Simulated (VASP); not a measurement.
# CdAu (P-6m2) in VASP: further runs

Runs on CdAu. Level: PBEsol. Tasks: single point.

All numbers are computed with VASP 6.6.1; they aren't measurements. Logs are shortened: lines on timing, memory, paths and dates and some standing lists are left out, and cuts for length are marked.

## (1) The cell of the first run

It takes space group P-6m2 (No. 187, hexagonal). Conventional cell: a = 3.079 Å, b = 3.079 Å, c = 4.356 Å, α = 90.00°, β = 90.00°, γ = 120.00°. Cd (site symmetry -6m2) has 6 Au at 2.81 Å and 6 Cd at 3.08 Å within 3.7 Å. Au (site symmetry -6m2) has 6 Cd at 2.81 Å and 6 Au at 3.08 Å within 3.7 Å.

## (2) Single point, PBEsol

INCAR

```
ALGO = Fast
EDIFF = 1E-7
ENCUT = 520
GGA = PS
ISIF = 2
ISMEAR = 0
LASPH = True
LCHARG = False
LREAL = False
LWAVE = False
NBANDS = 18
NELM = 80
PREC = Accurate
SIGMA = 0.15
```

KPOINTS

```
k-points
0
Gamma
  18 18 10
```

POSCAR

```
CdAu
1.0
    3.0793000000      0.0000000000      0.0000000000
   -1.5396500000      2.6667520259      0.0000000000
    0.0000000000      0.0000000000      4.3561000000
Cd Au
1 1
Direct
    0.0000000000      0.0000000000      0.0000000000
    0.3333333333      0.6666666667      0.5000000000
```

Potentials or basis: VASP PAW PBE potentials, release 64 (Cd, Au).

Command:

```bash
$ cat potpaw_PBE.64/Cd/POTCAR potpaw_PBE.64/Au/POTCAR > POTCAR
$ mpirun -np 1 vasp_std > vasp.out
```

OUTCAR:

```text
EDIFF = 1E-7
   ENCUT = 520
   GGA = PS
   ISIF = 2
   ISMEAR = 0
   LASPH = True
   LREAL = False
   NELM = 80
   PREC = Accurate

 ion  position               nearest neighbor table
   1  0.000  0.000  0.000-   2 2.81   2 2.81   2 2.81   2 2.81   2 2.81   2 2.81
   2  0.333  0.667  0.500-   1 2.81   1 2.81   1 2.81   1 2.81   1 2.81   1 2.81

  LATTYP: Found a hexagonal cell.
 ALAT       =     3.0793000000
 C/A-ratio  =     1.4146396908

  Lattice vectors:

 A1 = (   3.0793000000,   0.0000000000,   0.0000000000)
 A2 = (  -1.5396500000,   2.6667520259,   0.0000000000)
 A3 = (   0.0000000000,   0.0000000000,   4.3561000000)

Analysis of symmetry for initial positions (statically):
=====================================================================
 Subroutine PRICEL returns:
 Original cell was already a primitive cell.

 Routine SETGRP: Setting up the symmetry group for a
 hexagonal supercell.

 Subroutine GETGRP returns: Found 12 space group operations
 (whereof 12 operations were pure point group operations)
 out of a pool of 24 trial point group operations.

The static configuration has the point symmetry D_3h.

Analysis of symmetry for dynamics (positions and initial velocities):
=====================================================================
 Subroutine PRICEL returns:
 Original cell was already a primitive cell.

 Routine SETGRP: Setting up the symmetry group for a
 hexagonal supercell.

 Subroutine GETGRP returns: Found 12 space group operations
 (whereof 12 operations were pure point group operations)
 out of a pool of 24 trial point group operations.

The dynamic configuration has the point symmetry D_3h.

 Subroutine INISYM returns: Found 12 space group operations
 (whereof 12 operations are pure point group operations),
 and found     1 'primitive' translations

----------------------------------------------------------------------------------------

                                     Primitive cell

  volume of cell :      35.7711

  direct lattice vectors                    reciprocal lattice vectors
     3.079300000  0.000000000  0.000000000     0.324749131  0.187493998  0.000000000
    -1.539650000  2.666752026  0.000000000     0.000000000  0.374987997  0.000000000
     0.000000000  0.000000000  4.356100000     0.000000000  0.000000000  0.229563141

  length of vectors
     3.079300000  3.079300000  4.356100000     0.374987997  0.374987997  0.229563141

  position of ions in fractional coordinates (direct lattice)
[... 79 lines left out ...]
   EDIFF  = 0.1E-06   stopping-criterion for ELM
   LREAL  =      F    real-space projection
   EDIFFG = 0.1E-05   stopping-criterion for IOM
   NSW    =      0    number of steps for IOM
   IBRION =     -1    ionic relax: 0-MD 1-quasi-New 2-CG
   NFREE  =      0    steps in history (QN), initial steepest desc. (CG)
   ISIF   =      2    stress and relaxation
   ISYM   =      2    0-nonsym 1-usesym 2-fastsym
   POTIM  = 0.5000    time-step for ionic-motion
   TEBEG  =    0.0;   TEEND  =   0.0 temperature during run
   PSTRESS=    0.0 pullay stress
   NELECT =      23.0000    total number of electrons
   NUPDOWN=      -1.0000    fix difference up-down
   EMIN   =  10.00;   EMAX   =-10.00  energy-range for DOS
   EFERMI =   0.00;   METHOD = LEGACY
   ISMEAR =     0;   SIGMA  =   0.15  broadening in eV -4-tet -1-fermi 0-gaus
   EFERMI_NEDOS =   21; number of points for ismear=-14 and -15
   IALGO  =     68    algorithm
   IMIX   =      4    mixing-type and parameters
     AMIX     =   0.40;   BMIX     =  1.00
     AMIX_MAG =   1.60;   BMIX_MAG =  1.00
  volume/ion in A,a.u.               =      17.89       120.70
  Fermi-wavevector in a.u.,A,eV,Ry     =   1.412993  2.670169 27.164694  1.996549
  Thomas-Fermi vector in A             =   2.534684
   LORBIT       =      0    0 simple, 1 ext, 2 COOP (PROOUT), +10 PAW based schemes
   GGA     = PS    functional components
   LHFCALC =     F    Hartree Fock is set to
   AEXX    =    0.0000 exact exchange contribution
   IVDW    =     0    specifies the selected vdW correction
   LEPSILON=     F    determine dielectric tensor
   LRPA    =     F    only Hartree local field effects (RPA)
 non-spin polarized calculation
 RMM-DIIS sequential band-by-band and
 Gauss-broadening in eV      SIGMA  =   0.15
  energy-cutoff  :      520.00
  volume of cell :       35.77
 maximum number of plane-waves:       980
 NGX is ok and might be reduce to    24
   NGX = 11   NGY = 11   NGZ = 17

 number of electron      22.9999995 magnetization

 Free energy of the ion-electron system (eV)
  ---------------------------------------------------
  ext. energy  EPLUGINS =         0.00000000
  ---------------------------------------------------
  free energy    TOTEN  =        -5.31726498 eV

  energy without entropy =       -5.31191543  energy(sigma->0) =       -5.31459021

 E-fermi :   6.3448     XC(G=0): -12.4128

 val. band max:        6.3296983793   @ k =   0.1111   0.0000   0.0000
 cond. band min:       6.4112723819   @ k =   0.4444   0.1111   0.5000
 fundamental gap:      0.0815740026
 Fermi energy:         6.3447701706

 k-point     1 :       0.0000    0.0000    0.0000
  band No.  band energies     occupation
      1      -3.5744      2.00000
      2      -3.2576      2.00000
      3      -2.6892      2.00000
      4      -2.6892      2.00000
      5      -2.2771      2.00000
      6      -2.2771      2.00000
[... 481 lines left out ...]
      5      -2.0003      2.00000
      6       0.4252      2.00000
[... 10 lines left out ...]
     17      16.7766      0.00000
     18      19.9097      0.00000

 [... further k-points ...]

------------------------ aborting loop because EDIFF is reached ----------------------------------------

  FORCE on cell =-STRESS in cart. coord.  units (eV):
  Direction    XX          YY          ZZ          XY          YZ          ZX
  --------------------------------------------------------------------------------------
  -------------------------------------------------------------------------------------
  Total        0.7791347      0.7791347      1.8726660      0.0000000     -0.0000000      0.0000000
  in kB       34.8972070     34.8972070     83.8761405      0.0000000     -0.0000000      0.0000000
  external PRESSURE =      51.2235182 kB  Pullay stress =       0.0000000 kB

 VOLUME and BASIS-vectors are now :
 -----------------------------------------------------------------------------
  energy-cutoff  :      520.00
  volume of cell :       35.77
      direct lattice vectors                 reciprocal lattice vectors
     3.079300000  0.000000000  0.000000000     0.324749131  0.187493998  0.000000000
    -1.539650000  2.666752026  0.000000000     0.000000000  0.374987997  0.000000000
     0.000000000  0.000000000  4.356100000     0.000000000  0.000000000  0.229563141

 POSITION                                       TOTAL-FORCE (eV/Angst)
 -----------------------------------------------------------------------------------
      0.00000      0.00000      0.00000        -0.000000      0.000000      0.000000
     -0.00000      1.77783      2.17805         0.000000     -0.000000      0.000000
 -----------------------------------------------------------------------------------
    total drift:                               -0.000000      0.000000     -0.000000

  FREE ENERGIE OF THE ION-ELECTRON SYSTEM (eV)
  ---------------------------------------------------
  free  energy   TOTEN  =        -5.3172649848 eV

  energy  without entropy=       -5.3119154253  energy(sigma->0) =       -5.31459021
```

OSZICAR:

```text
N       E                     dE             d eps       ncg     rms          rms(c)
DAV:   1     0.152351736022E+03    0.15235E+03   -0.12459E+04  8296   0.125E+03
DAV:   2    -0.257560442848E+01   -0.15493E+03   -0.14884E+03  8300   0.312E+02
DAV:   3    -0.576954257548E+01   -0.31939E+01   -0.31836E+01  9460   0.507E+01
DAV:   4    -0.577939187863E+01   -0.98493E-02   -0.98484E-02  8950   0.256E+00
DAV:   5    -0.577946190126E+01   -0.70023E-04   -0.70022E-04  8954   0.236E-01    0.962E+00
RMM:   6    -0.536265735243E+01    0.41680E+00   -0.84077E-01  8014   0.727E+00    0.612E+00
RMM:   7    -0.532279807765E+01    0.39859E-01   -0.62714E-02  8206   0.204E+00    0.308E+00
RMM:   8    -0.531750787317E+01    0.52902E-02   -0.82122E-03  8596   0.991E-01    0.193E-01
RMM:   9    -0.531727728352E+01    0.23059E-03   -0.90108E-04  8806   0.271E-01    0.101E-01
RMM:  10    -0.531726352906E+01    0.13754E-04   -0.13930E-04  8976   0.919E-02    0.342E-02
RMM:  11    -0.531726487113E+01   -0.13421E-05   -0.19689E-05  9191   0.357E-02    0.114E-02
RMM:  12    -0.531726507375E+01   -0.20262E-06   -0.41310E-06  9026   0.165E-02    0.398E-03
RMM:  13    -0.531726498478E+01    0.88976E-07   -0.91033E-07  8248   0.668E-03
   1 F= -.53172650E+01 E0= -.53145902E+01  d E =-.534956E-02
```

It took 42 s on 1 thread of Intel Xeon 6975P-C (Granite Rapids), shared host; peak memory 0.26 GiB.

What came out:

| Item | Value |
| --- | --- |
| Free energy | -5.3173 eV |
| Pressure | 5.1 GPa |
| Band gap on the k mesh | zero (an odd number of electrons rules out a gap without spin polarisation) |

Levels at points of the mesh, in eV from the Fermi level:
| k point | band 8 | band 9 | band 10 | band 11 | band 12 | band 13 | band 14 | band 15 | band 16 | band 17 |
| --- | --- | --- | --- | --- | --- | --- | --- | --- | --- | --- |
| (0.00, 0.00, 0.00) | -4.54 | -4.54 | -3.55 | -3.55 | -0.84 | 3.09 | 13.06 | 13.62 | 13.62 | 15.92 |
| (0.50, 0.00, 0.00) | -4.97 | -3.57 | -2.68 | -2.53 | -0.56 | 5.81 | 5.94 | 6.98 | 7.43 | 10.02 |
| (0.00, 0.00, 0.50) | -4.86 | -4.34 | -4.34 | -3.60 | -3.60 | 11.62 | 13.04 | 13.22 | 13.85 | 14.22 |
| (0.50, 0.00, 0.50) | -4.17 | -3.74 | -2.66 | -1.59 | -0.64 | 1.56 | 2.38 | 10.56 | 10.87 | 12.26 |

Caveat: the cell stands under pressure; the PAW data sets were made with another functional, which shifts forces and pressure a little; spin-orbit coupling is left out, which moves the levels of the heavy elements.

## (3) Single point, PBEsol

This run uses another cell than the first one, of 17.99 Å³/atom.

INCAR

```
SYSTEM = CdAu
ALGO = Fast ; EDIFF = 1E-6
ENCUT = 520 ; GGA = PS
ISIF = 2 ; ISMEAR = 0
LASPH = .TRUE. ; LCHARG = .FALSE.
LREAL = .FALSE. ; LWAVE = .FALSE.
NBANDS = 18 ; NELM = 80
PREC = Accurate ; SIGMA = 0.15
```

KPOINTS

```
k-points
0
G
  18 18 10
  0 0 0
```

POSCAR

```
CdAu
1.0
    2.9279000000      0.0000000000      0.0000000000
   -1.4639500000      2.5356357797      0.0000000000
    0.0000000000      0.0000000000      4.8470000000
Cd Au
1 1
Direct
    0.0000000000      0.0000000000      0.0000000000
    0.3333333333      0.6666666667      0.5000000000
```

Potentials or basis: VASP PAW PBE potentials, release 64 (Cd, Au).

Command:

```bash
$ cat potpaw_PBE.64/Cd/POTCAR potpaw_PBE.64/Au/POTCAR > POTCAR
$ mpirun -np 1 vasp_std > vasp.out
```

OUTCAR:

```text
SYSTEM = CdAu
   EDIFF = 1E-6
   ENCUT = 520
   GGA = PS
   ISIF = 2
   ISMEAR = 0
   LASPH = .TRUE.
   LREAL = .FALSE.
   NELM = 80
   PREC = Accurate

 ion  position               nearest neighbor table
   1  0.000  0.000  0.000-   2 2.95   2 2.95   2 2.95   2 2.95   2 2.95   2 2.95
   2  0.333  0.667  0.500-   1 2.95   1 2.95   1 2.95   1 2.95   1 2.95   1 2.95

  LATTYP: Found a hexagonal cell.
 ALAT       =     2.9279000000
 C/A-ratio  =     1.6554527135

  Lattice vectors:
[... 693 lines left out ...]

------------------------ aborting loop because EDIFF is reached ----------------------------------------

  FORCE on cell =-STRESS in cart. coord.  units (eV):
  Direction    XX          YY          ZZ          XY          YZ          ZX
  --------------------------------------------------------------------------------------
  -------------------------------------------------------------------------------------
  Total        0.6985893      0.6985893     -0.3756194      0.0000000      0.0000000      0.0000000
  in kB       31.1040093     31.1040093    -16.7240879      0.0000000      0.0000000      0.0000000
  external PRESSURE =      15.1613102 kB  Pullay stress =       0.0000000 kB

 VOLUME and BASIS-vectors are now :
 -----------------------------------------------------------------------------
  energy-cutoff  :      520.00
  volume of cell :       35.98
      direct lattice vectors                 reciprocal lattice vectors
     2.927900000  0.000000000  0.000000000     0.341541719  0.197189204  0.000000000
    -1.463950000  2.535635780  0.000000000     0.000000000  0.394378407  0.000000000
     0.000000000  0.000000000  4.847000000     0.000000000  0.000000000  0.206313183

 POSITION                                       TOTAL-FORCE (eV/Angst)
 -----------------------------------------------------------------------------------
      0.00000      0.00000      0.00000        -0.000000      0.000000      0.000000
     -0.00000      1.69042      2.42350         0.000000      0.000000      0.000000
 -----------------------------------------------------------------------------------
    total drift:                                0.000000     -0.000000     -0.000000

  FREE ENERGIE OF THE ION-ELECTRON SYSTEM (eV)
  ---------------------------------------------------
  free  energy   TOTEN  =        -5.3211713958 eV

  energy  without entropy=       -5.3133948561  energy(sigma->0) =       -5.31728313
```

OSZICAR:

```text
N       E                     dE             d eps       ncg     rms          rms(c)
DAV:   1     0.152336631628E+03    0.15234E+03   -0.12428E+04  8232   0.125E+03
DAV:   2    -0.259697082728E+01   -0.15493E+03   -0.14848E+03  8276   0.311E+02
DAV:   3    -0.578380291145E+01   -0.31868E+01   -0.31778E+01  9312   0.506E+01
DAV:   4    -0.579337906749E+01   -0.95762E-02   -0.95753E-02  8970   0.253E+00
DAV:   5    -0.579344630829E+01   -0.67241E-04   -0.67241E-04  8846   0.231E-01    0.930E+00
RMM:   6    -0.536834466707E+01    0.42510E+00   -0.85665E-01  8009   0.743E+00    0.606E+00
RMM:   7    -0.532631929106E+01    0.42025E-01   -0.64566E-02  8125   0.204E+00    0.304E+00
RMM:   8    -0.532155027999E+01    0.47690E-02   -0.90107E-03  8402   0.104E+00    0.241E-01
RMM:   9    -0.532119901294E+01    0.35127E-03   -0.10875E-03  8704   0.298E-01    0.103E-01
RMM:  10    -0.532116913698E+01    0.29876E-04   -0.15448E-04  8804   0.980E-02    0.305E-02
RMM:  11    -0.532117125452E+01   -0.21175E-05   -0.18982E-05  9077   0.333E-02    0.818E-03
RMM:  12    -0.532117139576E+01   -0.14124E-06   -0.36120E-06  7376   0.155E-02
   1 F= -.53211714E+01 E0= -.53172831E+01  d E =-.777654E-02
```

stdout:

```text
POSCAR found type information on POSCAR CdAu
 POSCAR found :  2 types and       2 ions
 scaLAPACK will be used
 -----------------------------------------------------------------------------
|                                                                             |
|                                                                             |
|     You enforced a specific xc type in the INCAR file but a different       |
|     I HOPE YOU KNOW WHAT YOU ARE DOING!                                     |
|                                                                             |
 -----------------------------------------------------------------------------

 LDA part: xc-table for (Slater+PW92), standard interpolation
 POSCAR, INCAR and KPOINTS ok, starting setup
 FFT: planning ... GRIDC
 FFT: planning ... GRID_SOFT
 FFT: planning ... GRID
 WAVECAR not read
 entering main loop
```

It took 40 s on 1 thread of Intel Xeon 6975P-C (Granite Rapids), shared host; peak memory 0.27 GiB.

What came out:

```yaml
Free_energy: -5.3212 eV
Pressure: 1.5 GPa
Band_gap_on_the_k_mesh: zero (an odd number of electrons rules out a gap without spin polarisation)
```

Stress tensor (GPa, compression positive):
```
 3.11  0.00  0.00
 0.00  3.11  0.00
 0.00  0.00 -1.67
```

Caveat: the PAW data sets were made with another functional, which shifts forces and pressure a little; spin-orbit coupling is left out, which moves the levels of the heavy elements.

## (4) Single point, PBEsol

This run uses another cell than the first one, of 18.15 Å³/atom.

INCAR

```
SYSTEM = CdAu
PREC = Accurate
ENCUT = 520
EDIFF = 1E-6
ISMEAR = 0
SIGMA = 0.15
LREAL = .FALSE.
LASPH = .TRUE.
NELM = 80
ALGO = Fast
ISIF = 2
LWAVE = .FALSE.
LCHARG = .FALSE.
GGA = PS
NBANDS = 18
```

KPOINTS

```
Automatic mesh
0
G
  18 18 10
  0 0 0
```

POSCAR

```
CdAu
1.0
    2.9783000000      0.0000000000      0.0000000000
   -1.4891500000      2.5792834601      0.0000000000
    0.0000000000      0.0000000000      4.7242000000
Cd Au
1 1
Direct
    0.0000000000      0.0000000000      0.0000000000
    0.3333333333      0.6666666667      0.5000000000
```

Command:

```bash
$ cat potpaw_PBE.64/Cd/POTCAR potpaw_PBE.64/Au/POTCAR > POTCAR
$ mpirun -np 1 vasp_std > vasp.out
```

Wall time 42 s (1 thread of Intel Xeon 6975P-C (Granite Rapids), shared host); peak memory 0.27 GiB.

The run converged. Its results:

```yaml
Free_energy: -5.3463 eV
Pressure: 0.6 GPa
Band_gap_on_the_k_mesh: zero (an odd number of electrons rules out a gap without spin polarisation)
```

Stress tensor (GPa, compression positive):
```
 1.36  0.00  0.00
 0.00  1.36  0.00
 0.00  0.00 -1.01
```

Levels at points of the mesh, in eV from the Fermi level:
```
           k point  band 9  band 10  band 11  band 12  band 13  band 14  band 15  band 16
(0.00, 0.00, 0.00)   -4.50    -3.33    -3.33    -1.78     1.31    13.82    15.15    15.15
(0.50, 0.00, 0.00)   -3.54    -2.33    -2.09    -0.13     4.71     5.22     6.26     8.14
(0.00, 0.00, 0.50)   -4.41    -4.41    -3.35    -3.35     9.03    10.08    13.96    14.44
(0.50, 0.00, 0.50)   -3.72    -2.33    -1.54    -0.48     1.98     1.98    10.90    11.53
```

Caveat: the PAW data sets were made with another functional, which shifts forces and pressure a little; spin-orbit coupling is left out, which moves the levels of the heavy elements.

## (5) Summary

```csv
cell,further INCAR settings,gap on the mesh (eV),pressure (GPa)
"a = 3.079, b = 3.079, c = 4.356 Å, angles 90.0, 90.0, 120.0°, 2 atoms",ALGO = Fast; EDIFF = 1e-07; NBANDS = 18,none,5.1
"a = 2.928, b = 2.928, c = 4.847 Å, angles 90.0, 90.0, 120.0°, 2 atoms",ALGO = Fast; EDIFF = 1e-06; NBANDS = 18,none,1.5
"a = 2.978, b = 2.978, c = 4.724 Å, angles 90.0, 90.0, 120.0°, 2 atoms",ALGO = Fast; EDIFF = 1e-06; NBANDS = 18,none,0.6
```

Alike in all rows: task single point; level PBEsol; potentials or basis VASP PAW PBE potentials, release 64 (Cd, Au); no spin polarisation; k mesh 18 × 18 × 10; cutoff (eV) 520; smearing gaussian 0.15 eV.

Caveats: the PAW data sets were made with another functional, which shifts forces and pressure a little; spin-orbit coupling is left out, which moves the levels of the heavy elements; the cell stands under pressure (at least some runs).

Absolute energies hang on the potentials; compare differences alone.
